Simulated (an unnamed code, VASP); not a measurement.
**GaAs: VASP beside the unnamed code**

Aim: how closely do two programs agree when they are given the same cell, functional and k mesh? The cell is taken from a series of runs on this material, whose earlier steps may have relaxed, scaled, displaced or heated it; both programs get it as it stands.

Calculated with the unnamed code; plane waves, with VASP 6.6.1 beside it; r2SCAN.

### 1. The structure

It takes space group F-43m (No. 216, cubic). Conventional cell: a = 5.470 Å, b = 5.470 Å, c = 5.470 Å, α = 90.00°, β = 90.00°, γ = 90.00°. Nearest to Ga lie 4 As at 2.37 Å. Nearest to As lie 4 Ga at 2.37 Å. Farther neighbours are not listed.

### 2. VASP: single point, r2SCAN, pair 1

A single point takes one fixed geometry, so differences don't come from the geometry; what else differs is listed under the comparison.

Lines of VASP's logs that name or quote its potential files are left out.

INCAR

```
SYSTEM = GaAs
PREC = Accurate
ENCUT = 550
EDIFF = 1E-06
NELM = 120
ISMEAR = 0
SIGMA = 0.02
LREAL = .FALSE.
ALGO = Normal
METAGGA = R2SCAN
LASPH = .TRUE.
NBANDS = 15
LORBIT = 11
LWAVE = .FALSE.
LCHARG = .FALSE.
ISIF = 2
GGA_COMPAT = .FALSE.
EFERMI = MIDGAP
LMIXTAU = .TRUE.
KPAR = 2
```

POSCAR

```
GaAs
1.0
    0.0000000000      2.7351291148      2.7351291148
    2.7351291148      0.0000000000      2.7351291148
    2.7351291148      2.7351291148      0.0000000000
Ga As
1 1
Direct
    0.0000000000      0.0000000000      0.0000000000
    0.7500000000      0.7500000000      0.7500000000
```

KPOINTS

```
Automatic mesh
0
Gamma
16 16 16
0 0 0
```

Potentials, in the order of the species: Ga_d and As (PBE family, release 64).

Command:

```bash
$ mpirun -np 2 vasp_std
```

Numbers of over 12 decimals in the logs are rounded to 6 here.

The log of the run:

```text
[banner, memory and clock lines left out]
running    2 mpi-ranks, on    1 nodes
 distrk:  each k-point on    1 cores,    2 groups
 distr:  one band on    1 cores,    1 groups

 POSCAR found type information on POSCAR GaAs
 POSCAR found :  2 types and       2 ions
|                                                                             |
|               ----> ADVICE to this user running VASP <----                  |
|                                                                             |
|     You enforced a specific xc type in the INCAR file but a different       |
|     [... a line on the potential file left out ...]
|     I HOPE YOU KNOW WHAT YOU ARE DOING!                                     |
|                                                                             |

 LDA part: xc-table for (None), standard interpolation
 POSCAR, INCAR and KPOINTS ok, starting setup
 FFT: planning ... GRIDC
 FFT: planning ... GRID_SOFT
 FFT: planning ... GRID
 WAVECAR not read
 entering main loop
       N       E                     dE             d eps       ncg     rms          rms(c)
DAV:   1     0.665824483522E+02    0.66582E+02   -0.95958E+03  4453   0.182E+03
DAV:   2    -0.221775910892E+02   -0.88760E+02   -0.84518E+02  4903   0.341E+02
DAV:   3    -0.288705019014E+02   -0.66929E+01   -0.66628E+01  5232   0.730E+01
DAV:   4    -0.289704222398E+02   -0.99920E-01   -0.99905E-01  5231   0.990E+00
DAV:   5    -0.289717729182E+02   -0.13507E-02   -0.13507E-02  5526   0.104E+00    0.354E+00
DAV:   6    -0.268725339420E+02    0.20992E+01   -0.55343E-01  5461   0.162E+01    0.217E+00
DAV:   7    -0.270195513415E+02   -0.14702E+00   -0.30026E-01  5008   0.708E+00    0.970E-01
DAV:   8    -0.269009172392E+02    0.11863E+00   -0.10658E-01  4427   0.459E+00    0.432E-01
DAV:   9    -0.268630226859E+02    0.37895E-01   -0.19455E-01  4378   0.395E+00    0.183E-01
DAV:  10    -0.268671804991E+02   -0.41578E-02   -0.69882E-02  4378   0.229E+00    0.697E-02
DAV:  11    -0.269194964922E+02   -0.52316E-01   -0.35198E-02  4378   0.175E+00    0.586E-02
DAV:  12    -0.269261906067E+02   -0.66941E-02   -0.29290E-03  5092   0.526E-01    0.316E-02
DAV:  13    -0.269263024141E+02   -0.11181E-03   -0.98022E-05  5669   0.951E-02    0.107E-02
DAV:  14    -0.269271005976E+02   -0.79818E-03   -0.35596E-04  4518   0.228E-01    0.579E-03
DAV:  15    -0.269271350549E+02   -0.34457E-04   -0.68943E-05  5750   0.780E-02    0.566E-03
DAV:  16    -0.269271429839E+02   -0.79290E-05   -0.26154E-06  4791   0.143E-02    0.508E-03
DAV:  17    -0.269271480163E+02   -0.50324E-05   -0.16463E-06  5168   0.124E-02    0.167E-03
DAV:  18    -0.269271484058E+02   -0.38950E-06   -0.13079E-07  2945   0.346E-03
   1 F= -.26927148E+02 E0= -.26927148E+02  d E =0.000000E+00
```

From OUTCAR (step 2):

```text
ion  position               nearest neighbor table
   1  0.000  0.000  0.000-   2 2.37   2 2.37   2 2.37   2 2.37
   2  0.750  0.750  0.750-   1 2.37   1 2.37   1 2.37   1 2.37

  LATTYP: Found a face centered cubic cell.
 ALAT       =     5.4702582296

 Subroutine GETGRP returns: Found 24 space group operations
 (whereof 24 operations were pure point group operations)

The static configuration has the point symmetry T_d .

 Found    145 irreducible k-points:

   k-points           NKPTS =    145   k-points in BZ     NKDIM =    145   number of bands    NBANDS=     15

   dimension x,y,z NGX =    30 NGY =   30 NGZ =   30
   dimension x,y,z NGXF=    60 NGYF=   60 NGZF=   60

   ENCUT  =  550.0 eV  40.42 Ry    6.36 a.u.   7.40  7.40  7.40*2*pi/ulx,y,z

   NELECT =      18.0000    total number of electrons

 k-points in reciprocal lattice and weights: Automatic mesh
   0.00000000  0.00000000  0.00000000       0.000
   0.06250000  0.00000000  0.00000000       0.002
   0.12500000  0.00000000  0.00000000       0.002
   0.18750000  0.00000000  0.00000000       0.002
   0.25000000  0.00000000  0.00000000       0.002
   0.31250000  0.00000000  0.00000000       0.002
   0.37500000  0.00000000  0.00000000       0.002
   0.43750000  0.00000000  0.00000000       0.002
   0.50000000  0.00000000  0.00000000       0.001
[...]
-0.31250000  0.50000000  0.18750000       0.003
  -0.25000000  0.50000000  0.25000000       0.001

 average (electrostatic) potential at core
       1 -70.4187       2 -54.0380

 E-fermi :   5.4352

 k-point     1 :       0.0000    0.0000    0.0000
  band No.  band energies     occupation
    ...
      5     -10.6544      2.00000
      6      -9.3283      2.00000
      7       4.6686      2.00000
      8       4.6686      2.00000
      9       4.6686      2.00000
     10       6.4861      0.00000
     11       8.7187      0.00000
     12       8.7187      0.00000
     13       8.7187      0.00000
     14      13.2875      0.00000
    ...

 k-point     2 :       0.0625    0.0000    0.0000
  band No.  band energies     occupation
    ...
      5     -10.6545      2.00000
      6      -9.2710      2.00000
      7       3.9753      2.00000
      8       4.5890      2.00000
      9       4.5890      2.00000
     10       6.9131      0.00000
     11       8.8349      0.00000
     12       8.8349      0.00000
     13       8.8545      0.00000
     14      13.5773      0.00000
    ...

 k-point     3 :       0.1250    0.0000    0.0000
  band No.  band energies     occupation
    ...
      5     -10.6547      2.00000
      6      -9.1030      2.00000
      7       2.7501      2.00000
      8       4.3845      2.00000
      9       4.3845      2.00000
     10       7.1908      0.00000
     11       9.1281      0.00000
     12       9.1281      0.00000
     13       9.4858      0.00000
     14      14.2792      0.00000
    ...

  Total        2.5298768      2.5298768      2.5298768     -0.0000000     -0.0000000      0.0000000
  in kB       99.0481729     99.0481729     99.0481729     -0.0000000     -0.0000000      0.0000000
  external PRESSURE =      99.0481729 kB  Pullay stress =       0.0000000 kB

  energy-cutoff  :      550.00
  volume of cell :       40.92
      direct lattice vectors                 reciprocal lattice vectors
     0.000000000  2.735129115  2.735129115    -0.182806726  0.182806726  0.182806726
     2.735129115  0.000000000  2.735129115     0.182806726 -0.182806726  0.182806726
     2.735129115  2.735129115  0.000000000     0.182806726  0.182806726 -0.182806726

 POSITION                                       TOTAL-FORCE (eV/Angst)
 -----------------------------------------------------------------------------------
      0.00000      0.00000      0.00000         0.000000      0.000000      0.000000
      4.10269      4.10269      4.10269        -0.000000     -0.000000     -0.000000
 -----------------------------------------------------------------------------------
    total drift:                                0.000002      0.000002      0.000003

  FREE ENERGIE OF THE ION-ELECTRON SYSTEM (eV)
  ---------------------------------------------------
  free  energy   TOTEN  =       -26.9271484058 eV

  energy  without entropy=      -26.9271484058  energy(sigma->0) =      -26.92714841

 total charge
# of ion       s       p       d       tot
------------------------------------------
    1        0.856   0.902  10.020  11.777
    2        1.198   1.718   0.041   2.958
--------------------------------------------------
tot          2.054   2.620  10.061  14.735

[... 3 further parts left out ...]
```

The run ends at a pressure of 9.90 GPa.

### 3. The unnamed code: single point, r2SCAN, pair 1

The unnamed code runs on its PAW soft_1 files.

The same cell, functional, mesh and smearing now go to the unnamed code, which takes its cutoff from its data sets.

input.yaml

```yaml
crystal:
  lattice:
    - [0.0, 2.7351291148, 2.7351291148]
    - [2.7351291148, 0.0, 2.7351291148]
    - [2.7351291148, 2.7351291148, 0.0]
  atoms:
    - { symbol: Ga, position: [0.0, 0.0, 0.0] }
    - { symbol: As, position: [0.75, 0.75, 0.75] }
kpoints:
  mp_grid: { grid: [16, 16, 16] }
hamiltonian:
  xc: r2scan
  pseudopotentials: { kind: paw, paw: { folder: soft_1 } }
scf:
  occupations: { method: gaussian, width: 0.02 }
output:
  forces: true
  stress: true
  eigenvalues: true
```

Command:

```bash
$ dft run input.yaml --threads 4 --pin off --max-ram 10240MiB --backend cpu --events-out ev --progress --plain --runs-dir out
```

The log of the run:

```text
Engine: dft, x86_64-unknown-linux-gnu
Pseudopotentials: kind: paw
Pseudopotential: Ga, paw, valence charge 13, recommended cutoff 500 eV (meta_gga), soft_1/Ga.paw
Pseudopotential: As, paw, valence charge 15, recommended cutoff 500 eV (meta_gga), soft_1/As.paw
Functional definition: r2SCAN
  parameter k0 = 0.174
  parameter k1 = 0.065
  parameter a1 = 4.9479
  exchange = r2scan_x(k0 = k0, k1 = k1, a1 = a1)
  correlation = r2scan_c
Crystal: 2 atoms, lattice volume = 40.923 Å³
Basis set: ecut = 500 eV, 1037 PW (Γ), exchange–correlation on 120×120×120 points (64 copies of the dense FFT grid, shifted against one another)
Bands: 18, of which v1, the nominal top of the filled ones, is band 14 counted from 1 (13 counted from 0)
Symmetry: 24 space group operations
Space group: F-43m (ITA 216), of the structure as read, at distance tolerance 3.4e-5 Å
k-points: 145 of 4096 (time reversal used)
Non-local potential: Ga, projectors of the file, l = 0: 2, l = 1: 2, l = 2: 3, l = 3: 1
Non-local potential: As, projectors of the file, l = 0: 2, l = 1: 2, l = 2: 3, l = 3: 1
PAW form: soft (Blöchl's): semilocal exchange-correlation on the pseudo side does not see the compensation charge
PAW frozen core: Ga, regenerated for the run's functional (the file was generated under x = pbe(κ = 0.804, μ = 0.219515), c = pbe(β = 0.066725))
PAW frozen core: As, regenerated for the run's functional (the file was generated under x = pbe(κ = 0.804, μ = 0.219515), c = pbe(β = 0.066725))
PAW one-centre angular grid: Ga, 590 points (default); XC on 160 Gauss nodes
PAW one-centre angular grid: As, 590 points (default); XC on 160 Gauss nodes
Initial density: superposition of atomic densities (chi_scale 0.1, normalization cell, long waves kept (reshape's long-wave potential 0.00 eV rms))
Initial wavefunctions: pseudopotential atomic-orbital guess
Functional: x = r2scan, c = r2scan; τ floored in thin density (d = 2e-4 eV/Å³)
iter 1 solved again at ethr=2.15e-3 eV; its pass at ethr=3.10e-3 eV (dr2=6.01e-1 eV) is discarded
SCF iter   1: F=—  HF=-8655.627877 eV  |F-HF|=—  |Δ(HF+E_count)|=         —  Δρ=5.21e-2  dr2=6.05e-1  dr2_τ=8.52e-3  ethr=2.15e-3  ⟨swp⟩=1.0  Hψ=16186  notcnv=0
preconditioner: auto → none  [insulator: Δε(μ)=1.641 eV  Ē_g=17.095 eV  σ=0.020 eV  W_gap=1.00  n_scr=14 (ndim 8)  ℏωp=24.6 eV  f_vac=0.000  D(μ)=0.00/eV (n_scr^D=0)  ε∞_Penn≈3.1]
SCF iter   2: F=—  HF=-8655.640569 eV  |F-HF|=—  |Δ(HF+E_count)|=   1.27e-2  Δρ=2.30e-2  dr2=1.12e-1  dr2_τ=7.14e-4  ethr=2.15e-3  ⟨swp⟩=3.3  Hψ=4551  notcnv=0
SCF iter   3: F=—  HF=-8655.658970 eV  |F-HF|=—  |Δ(HF+E_count)|=   1.84e-2  Δρ=7.57e-3  dr2=1.23e-2  dr2_τ=1.49e-4  ethr=4.01e-4  ⟨swp⟩=2.1  Hψ=4509  notcnv=0
SCF iter   4: F=—  HF=-8655.648882 eV  |F-HF|=—  |Δ(HF+E_count)|=   1.01e-2  Δρ=8.96e-4  dr2=1.21e-4  dr2_τ=4.05e-6  ethr=4.38e-5  ⟨swp⟩=3.4  Hψ=5547  notcnv=0
SCF iter   5: F=—  HF=-8655.648922 eV  |F-HF|=—  |Δ(HF+E_count)|=   3.97e-5  Δρ=3.43e-4  dr2=1.98e-5  dr2_τ=5.68e-7  ethr=4.32e-7  ⟨swp⟩=2.0  Hψ=4633  notcnv=0
SCF iter   6: F=—  HF=-8655.648929 eV  |F-HF|=—  |Δ(HF+E_count)|=   7.86e-6  Δρ=7.78e-5  dr2=9.32e-7  dr2_τ=2.09e-8  ethr=7.06e-8  ⟨swp⟩=2.0  Hψ=4640  notcnv=0
SCF iter   7: F=—  HF=-8655.648930 eV  |F-HF|=—  |Δ(HF+E_count)|=   9.38e-7  Δρ=1.84e-5  dr2=1.37e-7  dr2_τ=2.57e-9  ethr=3.57e-10  ⟨swp⟩=6.7  Hψ=12722  notcnv=0
SCF iter   8: F=-8655.648930 eV  HF=-8655.648930 eV  |F-HF|=6.00e-11  |Δ(HF+E_count)|=   4.93e-8  Δρ=3.63e-6  dr2=2.05e-9  dr2_τ=4.92e-11  ethr=3.57e-10  ⟨swp⟩=4.0  Hψ=7855  notcnv=0
SCF 1 converged in 8 iterations: F = -8655.648930 eV  dr2 = 2.05e-9
  greatest PAW one-centre occupation: 0.999 electrons in one spin orbital (limit 2), on the As atom at site 1 (counted from 0), in its partial waves of l = 2
SCF converged after 8 iterations
Free energy (F): -8655.648930 eV
Harris-Foulkes:  -8655.648930 eV  (|F-HF|=6.00e-11)
Internal energy: -8655.648930 eV  (E = F + TS)
E sigma→0 (E₀):  -8655.648930 eV
Fermi energy:    9.846631 eV
--- Per-component energies (eV) ---
  E_band       = -305.635491
  E_kinetic    = 212.095961
  E_local      = -3514.857367  (includes V_loc(G=0)·N_el)
  E_nonlocal   = -483.943469
  E_hartree    = 2078.785434
  E_xc         = -125.283891
  E_vxc        = -138.350138  (∫ρ·V_xc dr)
  E_paw        = -4031.107212  (= ΣΔE_a)
  E_vpaw       = -545.346416  (= ΣTr[D̂ρ^β])
  E_aug_tail   = 0.000048  (compensation charges beyond the density's cutoff)
  E_vtau       = 7.196513  (kinetic-family band-sum trace: ∫τ·v_τ [+ j·A + Jᵃ·Aᵃ] dr)
  E_ewald      = -2789.227975
  E_core_change = -2.110460  (= ΣΔE_core)
  E_smearing   = -0.000000  (= −TS)
  E_closure    = 0.000000  (closes the sum)
  Σ components = -8655.648930   (vs F -8655.648930, Δ=0.00e0)
--- Forces (eV/Å), atoms counted from 1 ---
  atom   1  Ga     0.00000000    -0.00000000    -0.00000000
  atom   2  As     0.00000000     0.00000000     0.00000000
  max |Σ_I F_I| component: 3.04e-17 eV/Å
--- Stress (GPa, compression-positive) ---
        9.693652       0.000000      -0.000000
       -0.000000       9.693652       0.000000
       -0.000000       0.000000       9.693652
  P = ⅓ Tr σ = 9.6937 GPa (96.937 kbar)
--- Band table (eV; the first three rows and the last of 145) ---
  k-point 0: bands = [... 10 lower, -4.9155, 9.0737, 9.0737, 9.0737, 10.9143, 13.1419, 13.1419, 13.1419]
  k-point 1: bands = [... 10 lower, -4.8580, 8.3845, 8.9944, 8.9944, 11.3383, 13.2582, 13.2582, 13.2772]
  k-point 2: bands = [... 10 lower, -4.6897, 7.1619, 8.7903, 8.7903, 11.6154, 13.5516, 13.5516, 13.9074]
  k-point 144: bands = [... 10 lower, -1.7260, 1.8278, 4.9266, 5.1370, 14.2006, 14.5920, 15.3258, 15.6206]
```

The job ended after 2 s (4 threads of AMD EPYC 9B45 (Zen 5), shared host; peak memory 0.63 GiB).

In the SCF lines HF is the Harris–Foulkes energy and dr2 the Hartree energy of the density residual, in eV; the loop may stop once dr2 is under the threshold and the program's other checks hold. Hψ counts applications of the Hamiltonian.

The run ends at a pressure of 9.69 GPa.

### 4. Comparison

Known differences besides the potentials themselves: VASP keeps PBE cores, the unnamed code makes them for the functional; the data sets hold 28 valence electrons in the unnamed code (on its PAW soft_1 files) and 18 in VASP; the cutoff is 500 eV in the unnamed code and 550 eV in VASP. Total energies have different zeros and are not compared.

Both answers:

| quantity | unnamed code | VASP | difference |
| --- | --- | --- | --- |
| pressure (GPa) | 9.69 | 9.90 | -0.21 |
| gap on the k mesh (eV) | 1.546 | 1.533 | +0.013 |

A gap on the mesh is an upper bound, since the band edges may lie between its points.

### 5. VASP: single point, r2SCAN, pair 2

A single point takes one fixed geometry, so differences don't come from the geometry; what else differs is listed under the comparison. The cell compared in this pair holds 41.83 Å³, against 40.92 Å³ for the pair before.

INCAR is that of step 2.

POSCAR

```
GaAs
1.0
    0.0000000000      2.7552410806      2.7552410806
    2.7552410806      0.0000000000      2.7552410806
    2.7552410806      2.7552410806      0.0000000000
Ga As
1 1
Direct
    0.0000000000      0.0000000000      0.0000000000
    0.7500000000      0.7500000000      0.7500000000
```

KPOINTS is that of step 2.

Command:

```bash
$ mpirun -np 2 vasp_std
```

The log of the run:

```text
[banner, memory and clock lines left out]
running    2 mpi-ranks, on    1 nodes
[...]
[... a notice as in an earlier step ...]

 LDA part: xc-table for (None), standard interpolation
 POSCAR, INCAR and KPOINTS ok, starting setup
[...]
entering main loop
       N       E                     dE             d eps       ncg     rms          rms(c)
DAV:   1     0.665247893445E+02    0.66525E+02   -0.96152E+03  4454   0.179E+03
DAV:   2    -0.223499759263E+02   -0.88875E+02   -0.84559E+02  4868   0.334E+02
DAV:   3    -0.289305624646E+02   -0.65806E+01   -0.65562E+01  5323   0.727E+01
DAV:   4    -0.290269658059E+02   -0.96403E-01   -0.96383E-01  5202   0.965E+00
[...]
DAV:  16    -0.269763620027E+02   -0.78875E-05   -0.19038E-06  5218   0.122E-02    0.636E-03
DAV:  17    -0.269763742849E+02   -0.12282E-04   -0.52291E-06  4742   0.216E-02    0.189E-03
DAV:  18    -0.269763748270E+02   -0.54203E-06   -0.19024E-07  3596   0.417E-03
   1 F= -.26976375E+02 E0= -.26976375E+02  d E =0.000000E+00
```

From OUTCAR (step 5):

```text
  Total        1.9596598      1.9596598      1.9596598      0.0000000     -0.0000000      0.0000000
  in kB       75.0554870     75.0554870     75.0554870      0.0000000     -0.0000000      0.0000000
  external PRESSURE =      75.0554870 kB  Pullay stress =       0.0000000 kB

 POSITION                                       TOTAL-FORCE (eV/Angst)
 -----------------------------------------------------------------------------------
      0.00000      0.00000      0.00000        -0.000000     -0.000000     -0.000000
      4.13286      4.13286      4.13286         0.000000      0.000000      0.000000
 -----------------------------------------------------------------------------------
    total drift:                                0.000002      0.000002      0.000002

  FREE ENERGIE OF THE ION-ELECTRON SYSTEM (eV)
  ---------------------------------------------------
  free  energy   TOTEN  =       -26.9763748270 eV

  energy  without entropy=      -26.9763748270  energy(sigma->0) =      -26.97637483

[... 1 part as in an earlier step ...]

[... 2 further parts left out ...]
[key lines of the parts left out:]
E-fermi :   5.2262
```

The run ends at a pressure of 7.51 GPa.

### 6. The unnamed code: single point, r2SCAN, pair 2

The same cell, functional, mesh and smearing now go to the unnamed code, which takes its cutoff from its data sets.

The cell is taken from a series of runs on this material, whose earlier steps may have relaxed, scaled, displaced or heated it; both programs get it as it stands.

input.yaml, the sections that differ from step 3:

```yaml
crystal:
  lattice:
    - [0.0, 2.7552410806, 2.7552410806]
    - [2.7552410806, 0.0, 2.7552410806]
    - [2.7552410806, 2.7552410806, 0.0]
  atoms:
    - { symbol: Ga, position: [0.0, 0.0, 0.0] }
    - { symbol: As, position: [0.75, 0.75, 0.75] }
# kpoints, hamiltonian, scf, output: as in step 3
```

Command:

```bash
$ dft run input.yaml --threads 4 --pin off --max-ram 10240MiB --backend cpu --events-out ev --progress --plain --runs-dir out
```

The log of the run:

```text
[...]
Crystal: 2 atoms, lattice volume = 41.832 Å³
Basis set: ecut = 500 eV, 1067 PW (Γ), exchange–correlation on 120×120×120 points (64 copies of the dense FFT grid, shifted against one another)
Bands: 18, of which v1, the nominal top of the filled ones, is band 14 counted from 1 (13 counted from 0)
Symmetry: 24 space group operations
[...]
--- Band table (eV; the first three rows and the last of 145) ---
  k-point 0: bands = [... 10 lower, -5.0561, 8.7498, 8.7498, 8.7498, 10.4044, 12.8173, 12.8173, 12.8173]
  k-point 1: bands = [... 10 lower, -5.0008, 8.0515, 8.6733, 8.6733, 10.8519, 12.9301, 12.9301, 12.9402]
  k-point 2: bands = [... 10 lower, -4.8384, 6.8444, 8.4762, 8.4762, 11.1701, 13.2156, 13.2156, 13.5209]
  k-point 144: bands = [... 10 lower, -1.9842, 1.6123, 4.7207, 4.9311, 13.8661, 14.1624, 14.9302, 15.2878]
[key lines of the parts left out:]
SCF converged after 7 iterations
Free energy (F): -8655.697032 eV
Fermi energy:    9.543283 eV
P = ⅓ Tr σ = 7.3007 GPa (73.007 kbar)
```

Wall time 1.8 s (4 threads of AMD EPYC 9B45 (Zen 5), shared host); peak memory 0.63 GiB.

The run ends at a pressure of 7.30 GPa.

[end of part 1 of 2]

[Lines on the potential files, build, host, timing and source positions are cut from VASP's logs without a mark.]

[Logs are printed without paths, hosts, clocks, repeated set-up lines and the standing remarks that a program may print on its own settings, such as how far it seeks lower states.]

[Hosts, paths, dates, database ids (printed as entryN), source tags and the programs' standing remarks are cut or masked in the printed files.]

[VASP runs that did not converge can be left out without a line of their own.]
